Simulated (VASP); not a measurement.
# InAg3 (P4/mmm) in VASP: single point with PBEsol

Aim: the single point of InAg3 with PBEsol.

All numbers are computed with VASP 6.6.1; they aren't measurements. Logs are shortened: lines on timing, memory, paths and dates and some standing lists are left out, and cuts for length are marked.

## 1. The cell of the first run

It takes space group P4/mmm (No. 123, tetragonal). Conventional cell: a = 4.055 Å, b = 4.055 Å, c = 4.188 Å, α = 90.00°, β = 90.00°, γ = 90.00°. Within 3.8 Å of In (site symmetry 4/mmm) lie 12 Ag at 2.87 to 2.91 Å. Within 3.8 Å of Ag (site symmetry mmm) lie 8 Ag at 2.87 to 2.91 Å and 4 In at 2.91 Å. Ag (site symmetry 4/mmm) has 4 In at 2.87 Å and 8 Ag at 2.91 Å within 3.8 Å.

## 2. Single point, PBEsol (biaxial strain in the a-b plane: -2.0 %)

The input, INCAR:

```
PREC = Accurate
ENCUT = 520
EDIFF = 1E-6
ISMEAR = 0
SIGMA = 0.1
LREAL = F
LASPH = T
NELM = 60
ALGO = Fast
ISIF = 2
LWAVE = F
LCHARG = F
GGA = PS
NBANDS = 31
```

The input, KPOINTS:

```
regular mesh
0
Gamma
  12 12 12
```

The input, POSCAR:

```
InAg3
1.0
    4.0554028655      0.0000000000      0.0000000000
    0.0000000000      4.0554028655      0.0000000000
    0.0000000000      0.0000000000      4.1878241836
In Ag
1 3
Direct
    0.0000000000      0.0000000000      0.0000000000
    0.0000000000      0.5000000000      0.5000000000
    0.5000000000      0.0000000000      0.5000000000
    0.5000000000      0.5000000000      0.0000000000
```

Potentials or basis: VASP PAW PBE potentials, release 64 (In_d, Ag).

Run with:

```bash
$ cat potpaw_PBE.64/In_d/POTCAR potpaw_PBE.64/Ag/POTCAR > POTCAR
$ mpirun -np 1 vasp_std > vasp.out
```

OUTCAR:

```text
PREC = Accurate
   ENCUT = 520
   EDIFF = 1E-6
   ISMEAR = 0
   LREAL = F
   LASPH = T
   NELM = 60
   ISIF = 2
   GGA = PS

 ion  position               nearest neighbor table
   1  0.000  0.000  0.000-   4 2.87   4 2.87   4 2.87   4 2.87   3 2.91   2 2.91   3 2.91   2 2.91
                             3 2.91   2 2.91   3 2.91   2 2.91
   2  0.000  0.500  0.500-   3 2.87   3 2.87   3 2.87   3 2.87   4 2.91   1 2.91   1 2.91   1 2.91
                             4 2.91   4 2.91   4 2.91   1 2.91
   3  0.500  0.000  0.500-   2 2.87   2 2.87   2 2.87   2 2.87   4 2.91   1 2.91   4 2.91   4 2.91
                             1 2.91   4 2.91   1 2.91   1 2.91
   4  0.500  0.500  0.000-   1 2.87   1 2.87   1 2.87   1 2.87   3 2.91   2 2.91   3 2.91   3 2.91
                             3 2.91   2 2.91   2 2.91   2 2.91

  LATTYP: Found a simple tetragonal cell.
 ALAT       =     4.0554028655
 C/A-ratio  =     1.0326530612

  Lattice vectors:

 A1 = (   4.0554028655,   0.0000000000,   0.0000000000)
 A2 = (   0.0000000000,   4.0554028655,   0.0000000000)
 A3 = (   0.0000000000,   0.0000000000,   4.1878241836)

Analysis of symmetry for initial positions (statically):
=====================================================================
 Subroutine PRICEL returns:
 Original cell was already a primitive cell.

 Routine SETGRP: Setting up the symmetry group for a
 simple tetragonal supercell.

 Subroutine GETGRP returns: Found 16 space group operations
 (whereof 16 operations were pure point group operations)
 out of a pool of 16 trial point group operations.

The static configuration has the point symmetry D_4h.

Analysis of symmetry for dynamics (positions and initial velocities):
=====================================================================
 Subroutine PRICEL returns:
 Original cell was already a primitive cell.

 Routine SETGRP: Setting up the symmetry group for a
 simple tetragonal supercell.

 Subroutine GETGRP returns: Found 16 space group operations
 (whereof 16 operations were pure point group operations)
 out of a pool of 16 trial point group operations.

The dynamic configuration has the point symmetry D_4h.

 Subroutine INISYM returns: Found 16 space group operations
 (whereof 16 operations are pure point group operations),
 and found     1 'primitive' translations

----------------------------------------------------------------------------------------

                                     Primitive cell

  volume of cell :      68.8742

  direct lattice vectors                    reciprocal lattice vectors
     4.055402865  0.000000000  0.000000000     0.246584626  0.000000000  0.000000000
     0.000000000  4.055402865  0.000000000     0.000000000  0.246584626  0.000000000
     0.000000000  0.000000000  4.187824184     0.000000000  0.000000000  0.238787484

  length of vectors
     4.055402865  4.055402865  4.187824184     0.246584626  0.246584626  0.238787484

  position of ions in fractional coordinates (direct lattice)
     0.000000000  0.000000000  0.000000000
     0.000000000  0.500000000  0.500000000
     0.500000000  0.000000000  0.500000000
     0.500000000  0.500000000  0.000000000

  ion indices of the primitive-cell ions
   primitive index   ion index
                 1           1
                 2           2
                 3           3
                 4           4

----------------------------------------------------------------------------------------

 KPOINTS: regular mesh

Automatic generation of k-mesh.
 Grid dimensions read from file:
 generate k-points for:   12   12   12

 Generating k-lattice:

  Cartesian coordinates                     Fractional coordinates (reciprocal lattice)
     0.020548719  0.000000000  0.000000000     0.083333333  0.000000000  0.000000000
     0.000000000  0.020548719  0.000000000     0.000000000  0.083333333  0.000000000
     0.000000000  0.000000000  0.019898957     0.000000000  0.000000000  0.083333333

  Length of vectors
     0.020548719  0.020548719  0.019898957

  Shift w.r.t. Gamma in fractional coordinates (k-lattice)
     0.000000000  0.000000000  0.000000000

 Subroutine IBZKPT returns following result:
 ===========================================

 Found    196 irreducible k-points:

 Following reciprocal coordinates:
            Coordinates               Weight
  0.000000  0.000000  0.000000      1.000000
  0.083333  0.000000  0.000000      4.000000
  0.166667  0.000000  0.000000      4.000000
  0.250000  0.000000  0.000000      4.000000
  0.333333  0.000000  0.000000      4.000000
  0.416667  0.000000  0.000000      4.000000
[... 16 lines left out ...]
  0.333333  0.333333  0.000000      4.000000
  0.416667  0.333333  0.000000      8.000000
 [... further k-points ...]
   k-points           NKPTS =    196   k-points in BZ     NKDIM =    196   number of bands    NBANDS=     31
   number of dos      NEDOS =    301   number of ions     NIONS =      4
   total plane-waves  NPLWV =  28800
   dimension x,y,z NGX =    30 NGY =   30 NGZ =   32
   dimension x,y,z NGXF=    60 NGYF=   60 NGZF=   64
   ions per type =               1   3
   NGX,Y,Z   is equivalent  to a cutoff of  12.30, 12.30, 12.70 a.u.
   NGXF,Y,Z  is equivalent  to a cutoff of  24.60, 24.60, 25.41 a.u.
 SYSTEM =  unknown system
   PREC   = accura    normal or accurate (medium, high low for compatibility)
   ISTART =      0    job   : 0-new  1-cont  2-samecut
   ICHARG =      2    charge: 1-file 2-atom 10-const
   ISPIN  =      1    spin polarized calculation?
   LNONCOLLINEAR =      F non collinear calculations
   LSORBIT =      F    spin-orbit coupling
   LASPH  =      T    aspherical Exc in radial PAW
   ENCUT  =  520.0 eV  38.22 Ry    6.18 a.u.   7.54  7.54  7.79*2*pi/ulx,y,z
   NELM   =     60;   NELMIN=  2; NELMDL= -5     # of ELM steps
   EDIFF  = 0.1E-05   stopping-criterion for ELM
   LREAL  =      F    real-space projection
   EDIFFG = 0.1E-04   stopping-criterion for IOM
   NSW    =      0    number of steps for IOM
   IBRION =     -1    ionic relax: 0-MD 1-quasi-New 2-CG
   NFREE  =      0    steps in history (QN), initial steepest desc. (CG)
   ISIF   =      2    stress and relaxation
   ISYM   =      2    0-nonsym 1-usesym 2-fastsym
   POTIM  = 0.5000    time-step for ionic-motion
   TEBEG  =    0.0;   TEEND  =   0.0 temperature during run
   PSTRESS=    0.0 pullay stress
   NELECT =      46.0000    total number of electrons
   NUPDOWN=      -1.0000    fix difference up-down
   EMIN   =  10.00;   EMAX   =-10.00  energy-range for DOS
   EFERMI =   0.00;   METHOD = LEGACY
   ISMEAR =     0;   SIGMA  =   0.10  broadening in eV -4-tet -1-fermi 0-gaus
   EFERMI_NEDOS =   21; number of points for ismear=-14 and -15
   IALGO  =     68    algorithm
   IMIX   =      4    mixing-type and parameters
     AMIX     =   0.40;   BMIX     =  1.00
     AMIX_MAG =   1.60;   BMIX_MAG =  1.00
  volume/ion in A,a.u.               =      17.22       116.20
  Fermi-wavevector in a.u.,A,eV,Ry     =   1.431008  2.704212 27.861778  2.047783
  Thomas-Fermi vector in A             =   2.550791
   LORBIT       =      0    0 simple, 1 ext, 2 COOP (PROOUT), +10 PAW based schemes
   GGA     = PS    functional components
   LHFCALC =     F    Hartree Fock is set to
   AEXX    =    0.0000 exact exchange contribution
   IVDW    =     0    specifies the selected vdW correction
   LEPSILON=     F    determine dielectric tensor
   LRPA    =     F    only Hartree local field effects (RPA)
 non-spin polarized calculation
 RMM-DIIS sequential band-by-band and
 Gauss-broadening in eV      SIGMA  =   0.10
  energy-cutoff  :      520.00
  volume of cell :       68.87
 maximum number of plane-waves:      1880
   NGX = 15   NGY = 15   NGZ = 15

 number of electron      45.9999986 magnetization

 Free energy of the ion-electron system (eV)
  ---------------------------------------------------
  ext. energy  EPLUGINS =         0.00000000
  ---------------------------------------------------
  free energy    TOTEN  =       -13.12175437 eV

  energy without entropy =      -13.11470959  energy(sigma->0) =      -13.11823198

 E-fermi :   9.6534     XC(G=0): -12.4280

 val. band max:        9.6463081688   @ k =   0.4167   0.2500   0.3333
 cond. band min:       9.6577810082   @ k =   0.4167   0.2500   0.1667
 fundamental gap:      0.0114728394
 Fermi energy:         9.6534161270

 k-point     1 :       0.0000    0.0000    0.0000
  band No.  band energies     occupation
      1      -5.1473      2.00000
      2      -5.1367      2.00000
      3      -5.1123      2.00000
      4      -5.0917      2.00000
      5      -5.0917      2.00000
      6      -0.0745      2.00000
[... 23 lines left out ...]
     30      17.9552      0.00000
     31      18.8691      0.00000

 k-point     2 :       0.0833    0.0000    0.0000
  band No.  band energies     occupation
      1      -5.1420      2.00000
      2      -5.1328      2.00000
      3      -5.1103      2.00000
      4      -5.0910      2.00000
      5      -5.0904      2.00000
      6      -0.0046      2.00000
[... 23 lines left out ...]
     30      17.9689      0.00000
     31      18.8088      0.00000

 k-point     3 :       0.1667    0.0000    0.0000
  band No.  band energies     occupation
      1      -5.1326      2.00000
      2      -5.1171      2.00000
      3      -5.1048      2.00000
      4      -5.0892      2.00000
      5      -5.0869      2.00000
      6       0.2031      2.00000
[... 23 lines left out ...]
     30      17.6934      0.00000
     31      18.2647      0.00000

 k-point     4 :       0.2500    0.0000    0.0000
  band No.  band energies     occupation
      1      -5.1236      2.00000
      2      -5.0974      2.00000
      3      -5.0919      2.00000
      4      -5.0868      2.00000
      5      -5.0821      2.00000
      6       0.5410      2.00000
[... 635 lines left out ...]
     30      18.9948      0.00000
     31      19.5775      0.00000

 k-point    23 :       0.3333    0.3333    0.0000
  band No.  band energies     occupation
      1      -5.1222      2.00000
      2      -5.0765      2.00000
      3      -5.0758      2.00000
      4      -5.0735      2.00000
      5      -5.0228      2.00000
      6       1.8023      2.00000
[... 23 lines left out ...]
     30      17.0682      0.00000
     31      20.1739      0.00000

 k-point    24 :       0.4167    0.3333    0.0000
  band No.  band energies     occupation
      1      -5.1279      2.00000
      2      -5.0748      2.00000
      3      -5.0728      2.00000
      4      -5.0723      2.00000
      5      -5.0077      2.00000
      6       2.1057      2.00000
[... 23 lines left out ...]
     30      17.5782      0.00000
     31      19.3557      0.00000

 [... further k-points ...]

------------------------ aborting loop because EDIFF is reached ----------------------------------------

  FORCE on cell =-STRESS in cart. coord.  units (eV):
  Direction    XX          YY          ZZ          XY          YZ          ZX
  --------------------------------------------------------------------------------------
  -------------------------------------------------------------------------------------
  Total        1.5526540      1.5526540      1.0222616      0.0000000     -0.0000000      0.0000000
  in kB       36.1184256     36.1184256     23.7802380      0.0000000     -0.0000000      0.0000000
  external PRESSURE =      32.0056964 kB  Pullay stress =       0.0000000 kB

 VOLUME and BASIS-vectors are now :
 -----------------------------------------------------------------------------
  energy-cutoff  :      520.00
  volume of cell :       68.87
      direct lattice vectors                 reciprocal lattice vectors
     4.055402865  0.000000000  0.000000000     0.246584626  0.000000000  0.000000000
     0.000000000  4.055402865  0.000000000     0.000000000  0.246584626  0.000000000
     0.000000000  0.000000000  4.187824184     0.000000000  0.000000000  0.238787484

 POSITION                                       TOTAL-FORCE (eV/Angst)
 -----------------------------------------------------------------------------------
      0.00000      0.00000      0.00000         0.000000      0.000000      0.000000
      0.00000      2.02770      2.09391         0.000000      0.000000      0.000000
      2.02770      0.00000      2.09391         0.000000      0.000000      0.000000
      2.02770      2.02770      0.00000         0.000000      0.000000      0.000000
 -----------------------------------------------------------------------------------
    total drift:                                0.000000      0.000000     -0.000000

  FREE ENERGIE OF THE ION-ELECTRON SYSTEM (eV)
  ---------------------------------------------------
  free  energy   TOTEN  =       -13.1217543721 eV

  energy  without entropy=      -13.1147095944  energy(sigma->0) =      -13.11823198
```

Run time: 2.5 min. Hardware: 1 thread of AMD EPYC 9R45 (Zen 5), shared host; peak memory 0.41 GiB.

Results:

```yaml
Free_energy: -13.1218 eV
Pressure: 3.2 GPa
Band_gap_on_the_k_mesh: zero (bands 23 and 24 overlap by 5.21 eV)
```

Caveat: the cell differs from its parent crystal (biaxial strain in the a-b plane: -2.0 %); the cell stands under pressure; the PAW data sets were made with another functional, which shifts forces and pressure a little; spin-orbit coupling is left out, which moves the levels of the heavy elements.
